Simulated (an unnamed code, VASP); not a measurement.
# Sr2CuO3 in two plane-wave programs

One calculation is typed for both programs; each brings its own data sets and cutoff. How far apart do they land? The cell is taken from a series of VASP runs on this material, whose earlier steps may have relaxed, scaled or displaced it; both programs get it as it stands.

Program: the unnamed code. Level of theory: plane waves, with VASP 6.6.1 beside it; band structure at PBE, band structure at r2SCAN and band structure at LDA, DFT+U. Results are calculated unless marked as measured.

### Step 1. Starting point

It takes space group Immm (No. 71, orthorhombic). Conventional cell: a = 3.503 Å, b = 3.916 Å, c = 12.716 Å, α = 90.00°, β = 90.00°, γ = 90.00°. Nearest to Sr lie 7 O at 2.51 to 2.63 Å. Nearest to Cu lie 4 O at 1.96 to 1.97 Å. Nearest to O lie 1 Cu at 1.97 Å and 5 Sr at 2.51 to 2.63 Å. O has 2 Cu at 1.96 Å and 4 Sr at 2.57 Å nearest. Farther neighbours and most contacts between anions are not listed.

### Step 2. The unnamed code: band structure, PBE

The unnamed code runs on its default PAW (the set named soft_2) files.

A single point gives forces, pressure and levels at one fixed geometry, so differences don't come from the geometry; what else differs is listed under the comparison.

input.yaml

```yaml
crystal:
  lattice:
    - [-1.7516, 1.95795, 6.35815]
    - [1.7516, -1.95795, 6.35815]
    - [1.7516, 1.95795, -6.35815]
  atoms:
    - { symbol: Sr, position: [0.8521, 0.3521, 0.5] }
    - { symbol: Sr, position: [0.1479, 0.6479, 0.5] }
    - { symbol: Cu, position: [0.5, 0.0, 0.5], spin: 0.6 }
    - { symbol: O, position: [0.6547, 0.1547, 0.5] }
    - { symbol: O, position: [0.3453, 0.8453, 0.5] }
    - { symbol: O, position: [0.0, 0.0, 0.0] }
hamiltonian:
  xc: pbe
  pseudopotentials: { kind: paw }
magnetization:
  spin_polarized: true
kpoints:
  mp_grid: { grid: [8, 8, 8] }
  band_path:
    path:
      - [0.0, 0.0, 0.0]
      - [-0.11527, 0.11527, 0.11527]
      - [-0.26897, 0.26897, 0.26897]
      - [-0.33363, 0.33363, 0.20432]
      - [-0.46294, 0.46294, 0.07501]
      - [-0.49594, 0.49594, 0.03658]
      - [-0.49865, 0.49865, 0.01219]
      - [-0.5, 0.5, 0.0]
      - [-0.64286, 0.35714, 0.14286]
      - [-0.75, 0.25, 0.25]
      - [-0.64286, 0.14286, 0.35714]
      - [-0.5, 0.0, 0.5]
      - [-0.56601, -0.07685, 0.56601]
      - [-0.69802, -0.23055, 0.69802]
      - [-0.69802, -0.30198, 0.69802]
      - [-0.56601, -0.43399, 0.56601]
      - [-0.5, -0.5, 0.5]
      - [-0.21429, -0.21429, 0.21429]
      - [0.0, 0.0, 0.0]
      - [-0.1173, 0.1173, -0.1173]
      - [-0.27371, 0.27371, -0.27371]
      - [-0.33836, 0.19551, -0.19551]
      - [-0.46767, 0.0391, -0.0391]
      - [-0.53571, 0.03571, 0.03571]
      - [-0.67857, 0.17857, 0.17857]
      - [-0.50473, 0.50473, -0.04268]
      - [-0.37272, 0.37272, -0.1747]
      - [-0.27371, 0.27371, -0.27371]
      - [-0.62931, -0.37069, 0.37069]
      - [-0.5, -0.5, 0.5]
    npoints: 1
scf:
  occupations: { method: gaussian, width: 0.03 }
  n_extra_bands: 11
output:
  forces: true
  stress: true
  eigenvalues: true
```

Launch:

```console
$ dft run input.yaml --threads 4 --pin off --max-ram 9216MiB --backend cpu --events-out ev --progress --plain --runs-dir out
```

Numbers of over 12 decimals in the logs are rounded to 6 here.

Output:

```text
basis.fft_grid_basis auto: the FFT boxes are laid along the combinations [[1, 0, 1], [0, 1, 1], [0, 0, 1]] of the cell's own vectors, 3.916, 3.503 and 6.880 Å long. The dense box has 27×24×48 points. Along the cell's own vectors, as sized, it would have 48×48×48, 3.56 times as many. Of the 8 symmetry operations that the crystal satisfies within crystal.symmetry.tolerance (time reversal apart; of a slab, those that ke [...]
scf.n_extra_bands = 11 over 29 filled bands (N_el = 57.0): the run solves 40 bands
Engine: dft, aarch64-unknown-linux-gnu
Pseudopotentials: kind: paw
Pseudopotential: Sr, paw, valence charge 10, recommended cutoff 420 eV (normal), Sr.paw
Pseudopotential: Cu, paw, valence charge 19, recommended cutoff 420 eV (normal), Cu.paw
Pseudopotential: O, paw, valence charge 6, recommended cutoff 420 eV (normal), O.paw
Functional definition: PBE
  parameter kappa = 0.804
  parameter beta = 0.066725
  exchange = pbe_x(kappa = kappa, mu = beta*pi^2/3)
  correlation = pbe_c(beta = beta)
Crystal: 6 atoms, lattice volume = 87.222 Å³
Basis set: ecut = 420 eV, 1719 PW (Γ), FFT grids on a1+a3, a2+a3, a3, exchange–correlation on 54×48×96 points (8 copies of the dense FFT grid, shifted against one another)
Bands: 40, of which v1, the nominal top of the filled ones, is band 29 counted from 1 (28 counted from 0)
Symmetry: 8 space group operations
Space group: Immm (ITA 71), of the structure as read, at distance tolerance 4.4e-5 Å
Magnetic group: BNS 71.533 (UNI 631), of the structure as read, at distance tolerance 4.4e-5 Å
k-points: 95 of 512
Non-local potential: Sr, projectors of the file, l = 0: 3, l = 1: 2, l = 2: 2
Non-local potential: Cu, projectors of the file, l = 0: 3, l = 1: 2, l = 2: 3, l = 3: 1
Non-local potential: O, projectors of the file, l = 0: 2, l = 1: 2, l = 2: 1
PAW form: soft (Blöchl's): semilocal exchange-correlation on the pseudo side does not see the compensation charge
PAW one-centre angular grid: Sr, 110 points (default); XC on 64 Gauss nodes
PAW one-centre angular grid: Cu, 590 points (default); XC on 64 Gauss nodes
PAW one-centre angular grid: O, 110 points (default); XC on 64 Gauss nodes
Initial density: superposition of atomic densities (chi_scale 0.1, normalization cell, long waves kept (reshape's long-wave potential 0.07 eV rms))
Starting moments: Σ|m| = 0.6 μB on 1 of 6 sites
Initial wavefunctions: pseudopotential atomic-orbital guess
Functional: x = pbe(κ = 0.804, μ = 0.219515), c = pbe(β = 0.066725)
SCF iter   1: F=—  HF=-15423.929051 eV  |F-HF|=—  |Δ(HF+E_count)|=         —  Δρ=9.54e-2 (↑9.54e-2 ↓6.35e-2)  dr2=2.28e1  dr2_m=2.86e-1  M=0.172 μB ∫|m|=0.261 μB  β_m=0.30  ethr=3.10e-3  ⟨swp⟩=7.7  Hψ=38989  notcnv=0  defer=16
preconditioner: auto → Kerker (q_TF=auto, 2.542 Å⁻¹)  [metal: Δε(μ)=0.016 eV  Ē_g=13.653 eV  σ=0.030 eV  W_gap=0.29  n_scr=24 (ndim 8)  ℏωp=26.7 eV  f_vac=0.000  D(μ)=3.03/eV (n_scr^D=24)]
spin=Collinear: Kerker preconditioning applied to the charge; magnetization (m = ρ↑ − ρ↓) channel mixes plain (no charge-response kernel on spin).
SCF iter   2: F=—  HF=-15422.349432 eV  |F-HF|=—  |Δ(HF+E_count)|=    1.58e0  Δρ=4.34e-2 (↑2.46e-2 ↓4.34e-2)  dr2=3.43e0  dr2_m=2.05e-1  M=0.242 μB ∫|m|=0.268 μB  β_m=0.30  ethr=3.10e-3  ⟨swp⟩=3.0  Hψ=16273  notcnv=0  defer=1016
preconditioner: auto → Resta (q_TF=auto, 2.542 Å⁻¹)  ε∞=4.5  [insulator: Δε(μ)=0.057 eV  Ē_g=14.296 eV  σ=0.030 eV  W_gap=0.78  n_scr=24 (ndim 8)  ℏωp=26.7 eV  f_vac=0.000  D(μ)=0.48/eV (n_scr^D=2)  ε∞_Penn≈4.5]
spin=Collinear: Resta preconditioning applied to the charge; magnetization (m = ρ↑ − ρ↓) channel mixes plain (no charge-response kernel on spin).
SCF iter   3: F=—  HF=-15421.500538 eV  |F-HF|=—  |Δ(HF+E_count)|=   8.49e-1  Δρ=2.58e-2 (↑2.58e-2 ↓1.53e-2)  dr2=2.35e0  dr2_m=6.89e-2  M=0.250 μB ∫|m|=0.287 μB  β_m=0.30  ethr=3.10e-3  ⟨swp⟩=2.5  Hψ=15732  notcnv=0  defer=995
SCF iter   4: F=—  HF=-15421.047959 eV  |F-HF|=—  |Δ(HF+E_count)|=   4.53e-1  Δρ=1.42e-2 (↑1.42e-2 ↓8.69e-3)  dr2=6.00e-1  dr2_m=4.68e-2  M=0.250 μB ∫|m|=0.282 μB  β_m=0.30  ethr=3.10e-3  ⟨swp⟩=2.3  Hψ=9836  notcnv=0  defer=985
SCF iter   5: F=—  HF=-15420.923737 eV  |F-HF|=—  |Δ(HF+E_count)|=   1.24e-1  Δρ=1.49e-2 (↑4.90e-3 ↓1.49e-2)  dr2=1.59e-1  dr2_m=4.02e-2  M=0.250 μB ∫|m|=0.275 μB  β_m=0.30  ethr=1.05e-3  ⟨swp⟩=3.4  Hψ=14199  notcnv=0  defer=975
SCF iter   6: F=—  HF=-15420.935623 eV  |F-HF|=—  |Δ(HF+E_count)|=   1.19e-2  Δρ=8.61e-3 (↑2.92e-3 ↓8.61e-3)  dr2=3.90e-2  dr2_m=2.04e-2  M=0.250 μB ∫|m|=0.275 μB  β_m=0.30  ethr=2.79e-4  ⟨swp⟩=2.1  Hψ=9530  notcnv=0  defer=970
SCF iter   7: F=—  HF=-15420.937708 eV  |F-HF|=—  |Δ(HF+E_count)|=   2.08e-3  Δρ=4.63e-3 (↑2.95e-3 ↓4.63e-3)  dr2=6.19e-3  dr2_m=1.10e-2  M=0.250 μB ∫|m|=0.275 μB  β_m=0.30  ethr=6.85e-5  ⟨swp⟩=2.3  Hψ=9868  notcnv=0  defer=970
SCF iter   8: F=—  HF=-15420.938244 eV  |F-HF|=—  |Δ(HF+E_count)|=   5.36e-4  Δρ=2.98e-3 (↑2.98e-3 ↓2.40e-3)  dr2=7.46e-4  dr2_m=5.63e-3  M=0.250 μB ∫|m|=0.276 μB  β_m=0.30  ethr=1.09e-5  ⟨swp⟩=2.0  Hψ=9844  notcnv=0  defer=970
Mixer restart at iter 8: flushing history
spin-set hold released at iteration 8 (site moments contracting): the magnetisation degrees of freedom join the quasi-Newton model from the next iteration; the mixer history was flushed
SCF iter   9: F=—  HF=-15420.939000 eV  |F-HF|=—  |Δ(HF+E_count)|=   7.56e-4  Δρ=2.37e-3 (↑2.37e-3 ↓1.62e-3)  dr2=5.01e-4  dr2_m=3.08e-3  M=0.250 μB ∫|m|=0.276 μB  β_m=0.65  ethr=1.31e-6  ⟨swp⟩=1.9  Hψ=7842  notcnv=0  defer=970
SCF iter  10: F=—  HF=-15420.940395 eV  |F-HF|=—  |Δ(HF+E_count)|=   1.39e-3  Δρ=9.83e-4 (↑6.71e-4 ↓9.83e-4)  dr2=1.49e-3  dr2_m=2.55e-5  M=0.250 μB ∫|m|=0.276 μB  β_m=0.49  ethr=8.79e-7  ⟨swp⟩=2.0  Hψ=12469  notcnv=0  defer=970
SCF iter  11: F=—  HF=-15420.940046 eV  |F-HF|=—  |Δ(HF+E_count)|=   3.49e-4  Δρ=2.05e-4 (↑1.85e-4 ↓2.05e-4)  dr2=8.99e-5  dr2_m=3.42e-6  M=0.250 μB ∫|m|=0.276 μB  β_m=0.51  ethr=8.79e-7  ⟨swp⟩=2.0  Hψ=12264  notcnv=0  defer=970
SCF iter  12: F=—  HF=-15420.939963 eV  |F-HF|=—  |Δ(HF+E_count)|=   8.23e-5  Δρ=6.66e-5 (↑3.90e-5 ↓6.66e-5)  dr2=4.49e-6  dr2_m=1.14e-6  M=0.250 μB ∫|m|=0.276 μB  β_m=0.58  ethr=1.58e-7  ⟨swp⟩=2.1  Hψ=8830  notcnv=0  defer=968
SCF iter  13: F=—  HF=-15420.939968 eV  |F-HF|=—  |Δ(HF+E_count)|=   4.77e-6  Δρ=5.46e-5 (↑3.18e-5 ↓5.46e-5)  dr2=3.92e-6  dr2_m=3.99e-7  M=0.250 μB ∫|m|=0.276 μB  β_m=0.79  ethr=7.88e-9  ⟨swp⟩=2.0  Hψ=10081  notcnv=0  defer=968
SCF iter  14: F=—  HF=-15420.939970 eV  |F-HF|=—  |Δ(HF+E_count)|=   2.19e-6  Δρ=3.42e-5 (↑2.50e-5 ↓3.42e-5)  dr2=2.15e-6  dr2_m=4.57e-8  M=0.250 μB ∫|m|=0.276 μB  β_m=0.73  ethr=6.88e-9  ⟨swp⟩=2.0  Hψ=9042  notcnv=0  defer=968
SCF iter  15: F=—  HF=-15420.939970 eV  |F-HF|=—  |Δ(HF+E_count)|=   1.78e-7  Δρ=7.78e-6 (↑6.46e-6 ↓7.78e-6)  dr2=1.20e-7  dr2_m=4.65e-10  M=0.250 μB ∫|m|=0.276 μB  β_m=0.63  ethr=3.78e-9  ⟨swp⟩=2.0  Hψ=9181  notcnv=0  defer=968
SCF iter  16: F=—  HF=-15420.939970 eV  |F-HF|=—  |Δ(HF+E_count)|=   1.71e-9  Δρ=3.55e-6 (↑1.99e-6 ↓3.55e-6)  dr2=1.93e-8  dr2_m=7.14e-10  M=0.250 μB ∫|m|=0.276 μB  β_m=0.81  ethr=1.75e-10  ⟨swp⟩=12.2  Hψ=35298  notcnv=0
SCF iter  17: F=-15420.939970 eV  HF=-15420.939970 eV  |F-HF|=3.18e-10  |Δ(HF+E_count)|=   1.56e-8  Δρ=5.98e-7 (↑3.80e-7 ↓5.98e-7)  dr2=7.22e-10  dr2_m=7.32e-11  M=0.250 μB ∫|m|=0.276 μB  ethr=3.38e-11  ⟨swp⟩=3.0  Hψ=17523  notcnv=0
SCF 1 converged in 17 iterations: F = -15420.939970 eV  dr2 = 7.22e-10
  greatest PAW one-centre occupation: 1.000 electrons in one spin orbital (limit 2), on the Cu atom at site 2 (counted from 0), in its partial waves of l = 0
NSCF: frozen V_eff on 30 k-points
SCF converged after 17 iterations
Magnetization: 0.2498 μB (28.6249 up, 28.3751 down)
Absolute magnetization: 0.2739 μB (∫|ρ↑−ρ↓|, with the PAW one-centre terms)
Spin contamination: 0.0005 ħ² per cell (⟨S²⟩ above its minimum at these occupations)
Per-site moments (μB) at R_I (Å): [(0.000486756, 1.035457), (0.000486756, 1.035457), (0.142552, 0.807654375), (0.026207, 0.811475), (0.026207, 0.811475), (0.047470, 0.807654375)]
Free energy (F): -15420.939970 eV
Harris-Foulkes:  -15420.939970 eV  (|F-HF|=3.18e-10)
Internal energy: -15420.939958 eV  (E = F + TS)
E sigma→0 (E₀):  -15420.939964 eV
Entropy (-TS):   -0.000013 eV (-0.002 meV/atom)
Fermi energy:    10.309415 eV
--- Per-component energies (eV) ---
  E_band       = -572.733655
  E_kinetic    = 1318.165795
  E_local      = -8074.673391  (includes V_loc(G=0)·N_el)
  E_nonlocal   = 936.463050
  E_hartree    = 3303.546064
  E_xc         = -661.215182
  E_vxc        = -726.963422  (∫ρ·V_xc dr)
  E_paw        = -7522.253593  (= ΣΔE_a)
  E_vpaw       = -632.825421  (= ΣTr[D̂ρ^β])
  E_aug_tail   = 0.007673  (compensation charges beyond the density's cutoff)
  E_ewald      = -4720.980375
  E_smearing   = -0.000013  (= −TS)
  E_closure    = -0.000000  (closes the sum)
  Σ components = -15420.939970   (vs F -15420.939970, Δ=0.00e0)
--- Forces (eV/Å), atoms counted from 1 ---
  atom   1  Sr     0.00000000    -0.00000000     0.15407620
  atom   2  Sr    -0.00000000     0.00000000    -0.15407620
  atom   3  Cu     0.00000000     0.00000000     0.00000000
  atom   4  O      0.00000000    -0.00000000     0.07183854
  atom   5  O     -0.00000000     0.00000000    -0.07183854
  atom   6  O      0.00000000     0.00000000    -0.00000000
  max |Σ_I F_I| component: 1.39e-17 eV/Å
--- Stress (GPa, compression-positive) ---
        2.251793      -0.000000       0.000000
       -0.000000       3.095686      -0.000000
        0.000000      -0.000000       1.178882
  P = ⅓ Tr σ = 2.1755 GPa (21.755 kbar)
--- Band table (eV; the first three rows and the last of 190) ---
  k-point 0 ↑: bands = [... 25 lower, 8.5642, 8.6989, 8.7101, 8.9059, 11.8866, 13.4077, 14.1296, 15.8153, ... 7 higher]
  k-point 1 ↑: bands = [... 25 lower, 8.3821, 8.5486, 8.7455, 9.3268, 12.4042, 13.9282, 14.7309, 15.7966, ... 7 higher]
  k-point 2 ↑: bands = [... 25 lower, 8.3615, 8.5048, 8.7057, 10.1537, 13.1490, 14.7036, 15.0515, 16.1069, ... 7 higher]
  k-point 94 ↓: bands = [... 25 lower, 8.3599, 8.9567, 9.0134, 9.0850, 12.5890, 14.0770, 14.1519, 15.1718, ... 7 higher]
```

Run time: 22 s. Hardware: 4 threads of Arm Neoverse V1, shared host; peak memory 0.71 GiB.

(Continued in part 2 of 3.)

[Lines on the potential files, build, host, timing and source positions are cut from VASP's logs without a mark.]

[Logs are printed without paths, hosts, clocks, repeated set-up lines and the standing remarks that a program may print on its own settings, such as how far it seeks lower states.]

[Hosts, paths, dates, database ids (printed as entryN), source tags and the programs' standing remarks are cut or masked in the printed files.]
